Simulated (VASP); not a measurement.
# LaHg (Fm-3m) in VASP: a series of runs, part 2 of 2

VASP 6.6.1. The steps go on from the part before.

## Step 3: Relaxation of cell and atoms, PBE (species swapped into the ErAs type (Fm-3m, No. 225))

INCAR

```
  PREC = Accurate
  ENCUT = 600
  EDIFF = 1E-6
  ISMEAR = 0
  SIGMA = 0.1
  LREAL = F
  LASPH = T
  NELM = 60
  ALGO = Fast
  ISIF = 3
  LWAVE = F
  LCHARG = F
  GGA = PE
  IBRION = 2
  NSW = 100
  EDIFFG = -0.01
```

KPOINTS

```
regular mesh
0
Gamma
  14 14 14
```

POSCAR

```
LaHg
1.0
    0.0000000000      3.2574656972      3.2574656972
    3.2574656972      0.0000000000      3.2574656972
    3.2574656972      3.2574656972      0.0000000000
La Hg
1 1
Direct
    0.5000000000      0.5000000000      0.5000000000
    0.0000000000      0.0000000000      0.0000000000
```

Potentials or basis: VASP PAW PBE potentials, release 64 (La, Hg).

Command:

```
$ cat potpaw_PBE.64/La/POTCAR potpaw_PBE.64/Hg/POTCAR > POTCAR
$ mpirun -np 1 vasp_std > vasp.out
```

OUTCAR:

```text
PREC = Accurate
   ENCUT = 600
   EDIFF = 1E-6
   ISMEAR = 0
   LREAL = F
   LASPH = T
   NELM = 60
   ISIF = 3
   GGA = PE
   IBRION = 2
   NSW = 100
   EDIFFG = -0.01

 ion  position               nearest neighbor table
   1  0.500  0.500  0.500-   2 3.26   2 3.26   2 3.26   2 3.26   2 3.26   2 3.26
   2  0.000  0.000  0.000-   1 3.26   1 3.26   1 3.26   1 3.26   1 3.26   1 3.26

  LATTYP: Found a face centered cubic cell.
 ALAT       =     6.5149313944

  Lattice vectors:

 A1 = (   0.0000000000,   3.2574656972,   3.2574656972)
 A2 = (   3.2574656972,   0.0000000000,   3.2574656972)
 A3 = (   3.2574656972,   3.2574656972,   0.0000000000)

Analysis of symmetry for initial positions (statically):
=====================================================================
 Subroutine PRICEL returns:
 Original cell was already a primitive cell.

 Routine SETGRP: Setting up the symmetry group for a
 face centered cubic supercell.

 Subroutine GETGRP returns: Found 48 space group operations
 (whereof 48 operations were pure point group operations)
 out of a pool of 48 trial point group operations.

The static configuration has the point symmetry O_h .

Analysis of symmetry for dynamics (positions and initial velocities):
=====================================================================
 Subroutine PRICEL returns:
 Original cell was already a primitive cell.

 Routine SETGRP: Setting up the symmetry group for a
 face centered cubic supercell.

 Subroutine GETGRP returns: Found 48 space group operations
 (whereof 48 operations were pure point group operations)
 out of a pool of 48 trial point group operations.

The dynamic configuration has the point symmetry O_h .

 Subroutine INISYM returns: Found 48 space group operations
 (whereof 48 operations are pure point group operations),
 and found     1 'primitive' translations

----------------------------------------------------------------------------------------

                                     Primitive cell

  volume of cell :      69.1305

  direct lattice vectors                    reciprocal lattice vectors
     0.000000000  3.257465697  3.257465697    -0.153493558  0.153493558  0.153493558
     3.257465697  0.000000000  3.257465697     0.153493558 -0.153493558  0.153493558
     3.257465697  3.257465697  0.000000000     0.153493558  0.153493558 -0.153493558

  length of vectors
     4.606752168  4.606752168  4.606752168     0.265858641  0.265858641  0.265858641

  position of ions in fractional coordinates (direct lattice)
     0.500000000  0.500000000  0.500000000
     0.000000000  0.000000000  0.000000000

  ion indices of the primitive-cell ions
   primitive index   ion index
                 1           1
                 2           2

----------------------------------------------------------------------------------------

 KPOINTS: regular mesh

Automatic generation of k-mesh.
 Grid dimensions read from file:
 generate k-points for:   14   14   14

 Generating k-lattice:

  Cartesian coordinates                     Fractional coordinates (reciprocal lattice)
    -0.010963826  0.010963826  0.010963826     0.071428571  0.000000000  0.000000000
     0.010963826 -0.010963826  0.010963826     0.000000000  0.071428571  0.000000000
     0.010963826  0.010963826 -0.010963826     0.000000000  0.000000000  0.071428571

[... 44 lines left out ...]
   NGX,Y,Z   is equivalent  to a cutoff of  14.43, 14.43, 14.43 a.u.
   NGXF,Y,Z  is equivalent  to a cutoff of  28.87, 28.87, 28.87 a.u.
 SYSTEM =  unknown system
   PREC   = accura    normal or accurate (medium, high low for compatibility)
   ISTART =      0    job   : 0-new  1-cont  2-samecut
   ICHARG =      2    charge: 1-file 2-atom 10-const
   ISPIN  =      1    spin polarized calculation?
   LNONCOLLINEAR =      F non collinear calculations
   LSORBIT =      F    spin-orbit coupling
   LASPH  =      T    aspherical Exc in radial PAW
   ENCUT  =  600.0 eV  44.10 Ry    6.64 a.u.   9.20  9.20  9.20*2*pi/ulx,y,z
   NELM   =     60;   NELMIN=  2; NELMDL= -5     # of ELM steps
   EDIFF  = 0.1E-05   stopping-criterion for ELM
   LREAL  =      F    real-space projection
   EDIFFG = -.1E-01   stopping-criterion for IOM
   NSW    =    100    number of steps for IOM
   IBRION =      2    ionic relax: 0-MD 1-quasi-New 2-CG
   NFREE  =      1    steps in history (QN), initial steepest desc. (CG)
   ISIF   =      3    stress and relaxation
   ISYM   =      2    0-nonsym 1-usesym 2-fastsym
   POTIM  = 0.5000    time-step for ionic-motion
   TEBEG  =    0.0;   TEEND  =   0.0 temperature during run
   PSTRESS=    0.0 pullay stress
   NELECT =      23.0000    total number of electrons
   NUPDOWN=      -1.0000    fix difference up-down
   EMIN   =  10.00;   EMAX   =-10.00  energy-range for DOS
   EFERMI =   0.00;   METHOD = LEGACY
   ISMEAR =     0;   SIGMA  =   0.10  broadening in eV -4-tet -1-fermi 0-gaus
   EFERMI_NEDOS =   21; number of points for ismear=-14 and -15
   IALGO  =     68    algorithm
   IMIX   =      4    mixing-type and parameters
     AMIX     =   0.40;   BMIX     =  1.00
     AMIX_MAG =   1.60;   BMIX_MAG =  1.00
  volume/ion in A,a.u.               =      34.57       233.26
  Fermi-wavevector in a.u.,A,eV,Ry     =   1.134386  2.143679 17.508412  1.286832
  Thomas-Fermi vector in A             =   2.271090
   LORBIT       =      0    0 simple, 1 ext, 2 COOP (PROOUT), +10 PAW based schemes
   GGA     = PE    functional components
   LHFCALC =     F    Hartree Fock is set to
   AEXX    =    0.0000 exact exchange contribution
   IVDW    =     0    specifies the selected vdW correction
   LEPSILON=     F    determine dielectric tensor
   LRPA    =     F    only Hartree local field effects (RPA)
 conjugate gradient relaxation of ions
 non-spin polarized calculation
 RMM-DIIS sequential band-by-band and
 Gauss-broadening in eV      SIGMA  =   0.10
  energy-cutoff  :      600.00
  volume of cell :       69.13
 maximum number of plane-waves:      2332
 NGX is ok and might be reduce to    40
   NGX = 19   NGY = 19   NGZ = 19

 number of electron      22.9999999 magnetization

 Free energy of the ion-electron system (eV)
  ---------------------------------------------------
  ext. energy  EPLUGINS =         0.00000000
  ---------------------------------------------------
  free energy    TOTEN  =        -5.58868545 eV

  energy without entropy =       -5.56284240  energy(sigma->0) =       -5.57576393

 E-fermi :   4.9756     XC(G=0):  -9.4363

 val. band max:        4.9753758609   @ k =   0.5000   0.2857   0.1429
 cond. band min:       4.9822956432   @ k =   0.4286   0.1429   0.0714
 fundamental gap:      0.0069197823
 Fermi energy:         4.9755593151

 k-point     1 :       0.0000    0.0000    0.0000
  band No.  band energies     occupation
      1     -28.3858      2.00000
      2     -11.9457      2.00000
      3     -11.9457      2.00000
      4     -11.9457      2.00000
      5      -2.5833      2.00000
      6      -2.5833      2.00000
      7      -2.3882      2.00000
      8      -2.3882      2.00000
      9      -2.3882      2.00000
     10      -1.3301      2.00000
     11       6.0087      0.00000
     12       6.0087      0.00000
     13       6.0087      0.00000
     14       6.1272      0.00000
[... 401 lines left out ...]
      2     -12.0807      2.00000
      3     -11.9852      2.00000
      4     -11.9822      2.00000
      5      -2.5025      2.00000
      6      -2.4035      2.00000
      7      -2.3951      2.00000
      8      -2.2900      2.00000
      9      -2.2846      2.00000
     10      -0.4162      2.00000
     11       4.4749      2.00000
     12       5.3954      0.00000
     13       5.7036      0.00000
     14       6.0695      0.00000
     15       6.3322      0.00000

 [... further k-points ...]

------------------------ aborting loop because EDIFF is reached ----------------------------------------

  FORCE on cell =-STRESS in cart. coord.  units (eV):
  Direction    XX          YY          ZZ          XY          YZ          ZX
  --------------------------------------------------------------------------------------
  -------------------------------------------------------------------------------------
  Total        0.0104178      0.0104178      0.0104178     -0.0000000      0.0000000     -0.0000000
  in kB        0.2414449      0.2414449      0.2414449     -0.0000000      0.0000000     -0.0000000
  external PRESSURE =       0.2414449 kB  Pullay stress =       0.0000000 kB

 VOLUME and BASIS-vectors are now :
 -----------------------------------------------------------------------------
  energy-cutoff  :      600.00
  volume of cell :       69.13
      direct lattice vectors                 reciprocal lattice vectors
     0.000000000  3.257465697  3.257465697    -0.153493558  0.153493558  0.153493558
     3.257465697  0.000000000  3.257465697     0.153493558 -0.153493558  0.153493558
     3.257465697  3.257465697  0.000000000     0.153493558  0.153493558 -0.153493558

 POSITION                                       TOTAL-FORCE (eV/Angst)
 -----------------------------------------------------------------------------------
      3.25747      3.25747      3.25747        -0.000000      0.000000      0.000000
      0.00000      0.00000      0.00000         0.000000     -0.000000     -0.000000
 -----------------------------------------------------------------------------------
    total drift:                                0.000000     -0.000000     -0.000000

  FREE ENERGIE OF THE ION-ELECTRON SYSTEM (eV)
  ---------------------------------------------------
  free  energy   TOTEN  =        -5.5886854543 eV

  energy  without entropy=       -5.5628424008  energy(sigma->0) =       -5.57576393

 reached required accuracy - stopping structural energy minimisation
```

OSZICAR:

```text
N       E                     dE             d eps       ncg     rms          rms(c)
DAV:   1     0.222828934923E+03    0.22283E+03   -0.10441E+04  3128   0.228E+03
DAV:   2     0.307991681224E+02   -0.19203E+03   -0.18942E+03  4479   0.296E+02
DAV:   3    -0.393470403793E+01   -0.34734E+02   -0.34243E+02  5142   0.148E+02
[... 36 lines left out ...]
RMM:  40    -0.558868163152E+01   -0.13095E-05   -0.15510E-05  2213   0.269E-02    0.116E-03
RMM:  41    -0.558868280761E+01   -0.11761E-05   -0.13441E-05  2207   0.263E-02    0.864E-04
RMM:  42    -0.558868381483E+01   -0.10072E-05   -0.11609E-05  2169   0.228E-02    0.551E-04
RMM:  43    -0.558868471494E+01   -0.90011E-06   -0.10395E-05  2098   0.211E-02    0.553E-04
RMM:  44    -0.558868545428E+01   -0.73934E-06   -0.84847E-06  2025   0.192E-02
   1 F= -.55886855E+01 E0= -.55757639E+01  d E =-.558869E+01
```

Wall time 4.7 min (1 thread of Intel Xeon Platinum 8559C (Emerald Rapids), shared host); peak memory 0.4 GiB.

What came out:

* Free energy: -5.5887 eV
* Pressure after relaxing: 0.0 GPa
* Band gap on the k mesh: none (metal or under the smearing width)

Final structure:
```xyz
2
Lattice="0.0000 3.2575 3.2575 3.2575 0.0000 3.2575 3.2575 3.2575 0.0000" Properties=species:S:1:pos:R:3 pbc="T T T"
La    3.2575    3.2575    3.2575
Hg    0.0000    0.0000    0.0000
```

Levels at points of the mesh, in eV from the Fermi level:
```csv
k point,band 8,band 9,band 10,band 11,band 12,band 13,band 14,band 15
"(0.00, 0.00, 0.00)",-7.36,-7.36,-6.31,1.03,1.03,1.03,1.15,1.47
"(0.50, 0.00, 0.00)",-7.22,-7.22,-4.12,-2.19,-0.19,-0.19,1.24,1.33
"(0.50, 0.50, 0.00)",-7.16,-7.16,-5.14,-0.06,0.32,1.00,1.00,1.30
```

Caveat: the relaxation stopped at its first step, so nothing moved.
